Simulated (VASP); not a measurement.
# Pb4C in VASP: notebook, part 2 of 2

VASP 6.6.1. Earlier steps stand in the parts before.

### Step 4. Single point, PBEsol

The input, INCAR:

```
ALGO     = Normal         # electronic algorithm
DIPOL    = 0.5 0.5 0.505
EDIFF    = 1E-6           # SCF threshold, eV
ENCUT    = 520            # plane-wave cutoff, eV
GGA      = PS             # functional
IDIPOL   = 3            
ISIF     = 2              # what is computed and relaxed
ISMEAR   = 0              # smearing method
LASPH    = T              # aspherical terms in the spheres
LCHARG   = F              # write CHGCAR
LDIPOL   = T            
LREAL    = F              # projectors in reciprocal space
LWAVE    = F              # write WAVECAR
NBANDS   = 38             # bands
NELM     = 80             # most SCF steps
PREC     = Accurate       # precision mode
SIGMA    = 0.1            # smearing width, eV
```

The input, KPOINTS:

```
k-points
0
Gamma
  9 9 1
```

The input, POSCAR:

```
Pb4C
1.0
    3.4721652883      0.0000000000      0.0000000000
   -1.7360826441      3.0069833458      0.0000000000
    0.0000000000      0.0000000000     27.5908227320
Pb C
4 1
Direct
    0.6666666667      0.3333333334      0.3080734519
    0.3333333333      0.6666666666      0.4118618603
    0.6666666667      0.3333333334      0.5186604416
    0.3333333333      0.6666666666      0.6160008606
    0.8333333333      0.9166666666      0.6695657542
```

Potentials or basis: VASP PAW PBE potentials, release 64 (Pb_d, C).

On the command line:

```console
$ cat potpaw_PBE.64/Pb_d/POTCAR potpaw_PBE.64/C/POTCAR > POTCAR
$ mpirun -np 1 vasp_std > vasp.out
```

OUTCAR:

```text
EDIFF = 1E-6
   ENCUT = 520
   GGA = PS
   ISIF = 2
   ISMEAR = 0
   LASPH = T
   LREAL = F
   NELM = 80
   PREC = Accurate

 ion  position               nearest neighbor table
   1  0.667  0.333  0.308-   2 3.50   2 3.50   2 3.50
   2  0.333  0.667  0.412-   1 3.50   1 3.50   1 3.50   3 3.56   3 3.56   3 3.56
   3  0.667  0.333  0.519-   4 3.35   4 3.35   4 3.35   2 3.56   2 3.56   2 3.56
   4  0.333  0.667  0.616-   5 2.11   5 2.73   5 2.73   3 3.35   3 3.35   3 3.35
   5  0.833  0.917  0.670-   4 2.11   4 2.73   4 2.73

  LATTYP: Found a hexagonal cell.
 ALAT       =     3.4721652883
 C/A-ratio  =     7.9462872418

  Lattice vectors:

 A1 = (   3.4721652883,   0.0000000000,   0.0000000000)
 A2 = (  -1.7360826441,   3.0069833458,   0.0000000000)
 A3 = (   0.0000000000,   0.0000000000,  27.5908227320)

Analysis of symmetry for initial positions (statically):
=====================================================================
 Subroutine PRICEL returns:
 Original cell was already a primitive cell.

 Routine SETGRP: Setting up the symmetry group for a
 hexagonal supercell.

[... 181 lines left out ...]
 Fermi energy:         0.0562453022

 k-point     1 :       0.0000    0.0000    0.0000
  band No.  band energies     occupation
      1     -16.9861      2.00000
      2     -16.9450      2.00000
      3     -16.9435      2.00000
      4     -16.9415      2.00000
      5     -16.8597      2.00000
      6     -16.8594      2.00000
[... 973 lines left out ...]
     37       3.3297      0.00000
     38       3.7963      0.00000

 [... further k-points ...]

------------------------ aborting loop because EDIFF is reached ----------------------------------------

 vacuum level on the upper side and lower side of the slab       (xc-potential included)         1.279        -1.487

  FORCE on cell =-STRESS in cart. coord.  units (eV):
  Direction    XX          YY          ZZ          XY          YZ          ZX
  --------------------------------------------------------------------------------------
  -------------------------------------------------------------------------------------
  Total        0.3431904     -0.5372728     -0.0910002      0.7625035      1.4267844      2.4712620
  in kB        1.9087527     -2.9881981     -0.5061241      4.2408838      7.9354739     13.7446379
  external PRESSURE =      -0.5285232 kB  Pullay stress =       0.0000000 kB

 VOLUME and BASIS-vectors are now :
 -----------------------------------------------------------------------------
  energy-cutoff  :      520.00
  volume of cell :      288.07
      direct lattice vectors                 reciprocal lattice vectors
     3.472165288  0.000000000  0.000000000     0.288004722  0.166279604  0.000000000
    -1.736082644  3.006983346  0.000000000     0.000000000  0.332559208  0.000000000
     0.000000000  0.000000000 27.590822732     0.000000000  0.000000000  0.036243936

 POSITION                                       TOTAL-FORCE (eV/Angst)
 -----------------------------------------------------------------------------------
      1.73608      1.00233      8.50000        -0.005123     -0.002958      0.269862
      0.00000      2.00466     11.36361         0.014305      0.008259     -0.236005
      1.73608      1.00233     14.31027         0.016482      0.009516     -0.349978
      0.00000      2.00466     16.99597        -1.752509     -1.011812      0.322311
      1.30206      2.75640     18.47387         1.726845      0.996995     -0.006190
 -----------------------------------------------------------------------------------
    total drift:                               -0.000052     -0.000030     -0.000228

  FREE ENERGIE OF THE ION-ELECTRON SYSTEM (eV)
  ---------------------------------------------------
  free  energy   TOTEN  =       -19.6036744847 eV

  energy  without entropy=      -19.5874624453  energy(sigma->0) =      -19.59556847

 vacuum level on the upper side and lower side of the slab         6.653         3.826
```

OSZICAR:

```text
N       E                     dE             d eps       ncg     rms          rms(c)
DAV:   1     0.683591784507E+03    0.68359E+03   -0.27932E+04  1980   0.150E+03
DAV:   2     0.517766698291E+02   -0.63182E+03   -0.61897E+03  2016   0.429E+02
DAV:   3    -0.173324636421E+02   -0.69109E+02   -0.67425E+02  2356   0.189E+02
[... 20 lines left out ...]
DAV:  24    -0.196036656006E+02   -0.80000E-05   -0.63757E-07  1354   0.745E-03    0.132E-03
DAV:  25    -0.196036698130E+02   -0.42125E-05   -0.28483E-07  1394   0.495E-03    0.851E-04
DAV:  26    -0.196036725897E+02   -0.27766E-05   -0.15839E-07  1248   0.352E-03    0.351E-04
DAV:  27    -0.196036741724E+02   -0.15827E-05   -0.12550E-07  1316   0.248E-03    0.225E-04
DAV:  28    -0.196036744847E+02   -0.31233E-06   -0.27437E-08  1232   0.183E-03
   1 F= -.19603674E+02 E0= -.19595568E+02  d E =-.162120E-01
```

Wall time 19 min (1 thread of Intel Xeon 8259CL, shared host); peak memory 0.54 GiB.

What came out:

```
Free energy            : -19.6037 eV
Largest force          : 2.049 eV/Å
Band gap on the k mesh : zero (bands 30 and 31 overlap by 2.63 eV)
```

Forces in eV/Å, atoms in the order of the input:
```
Pb  -0.005 -0.003  0.270
Pb   0.014  0.008 -0.236
Pb   0.016  0.010 -0.350
Pb  -1.753 -1.012  0.322
C    1.727  0.997 -0.006
```

Levels at points of the mesh, in eV from the Fermi level:
```
           k point  band 27  band 28  band 29  band 30  band 31  band 32  band 33  band 34
(0.00, 0.00, 0.00)    -0.90     0.66     1.04     1.26     2.84     3.94     5.14     5.95
```

Caveat: the PAW data sets were made with another functional, which shifts forces and pressure a little; spin-orbit coupling is left out, which moves the levels of the heavy elements.

### Step 5. Summary

```csv
cell,gap on the mesh (eV),largest force (eV/Å)
"as given, atomic positions A",none,0.47
"as given, atomic positions B",none,2.33
"as given, atomic positions C",none,2.05
```

Alike in all rows: task single point; level PBEsol; potentials or basis VASP PAW PBE potentials, release 64 (Pb_d, C); no spin polarisation; k mesh 9 × 9 × 1; cutoff (eV) 520; smearing gaussian 0.1 eV.

Caveats: the PAW data sets were made with another functional, which shifts forces and pressure a little; spin-orbit coupling is left out, which moves the levels of the heavy elements.

Total energies depend on the potentials used, so only differences within one code and one set of settings carry meaning.
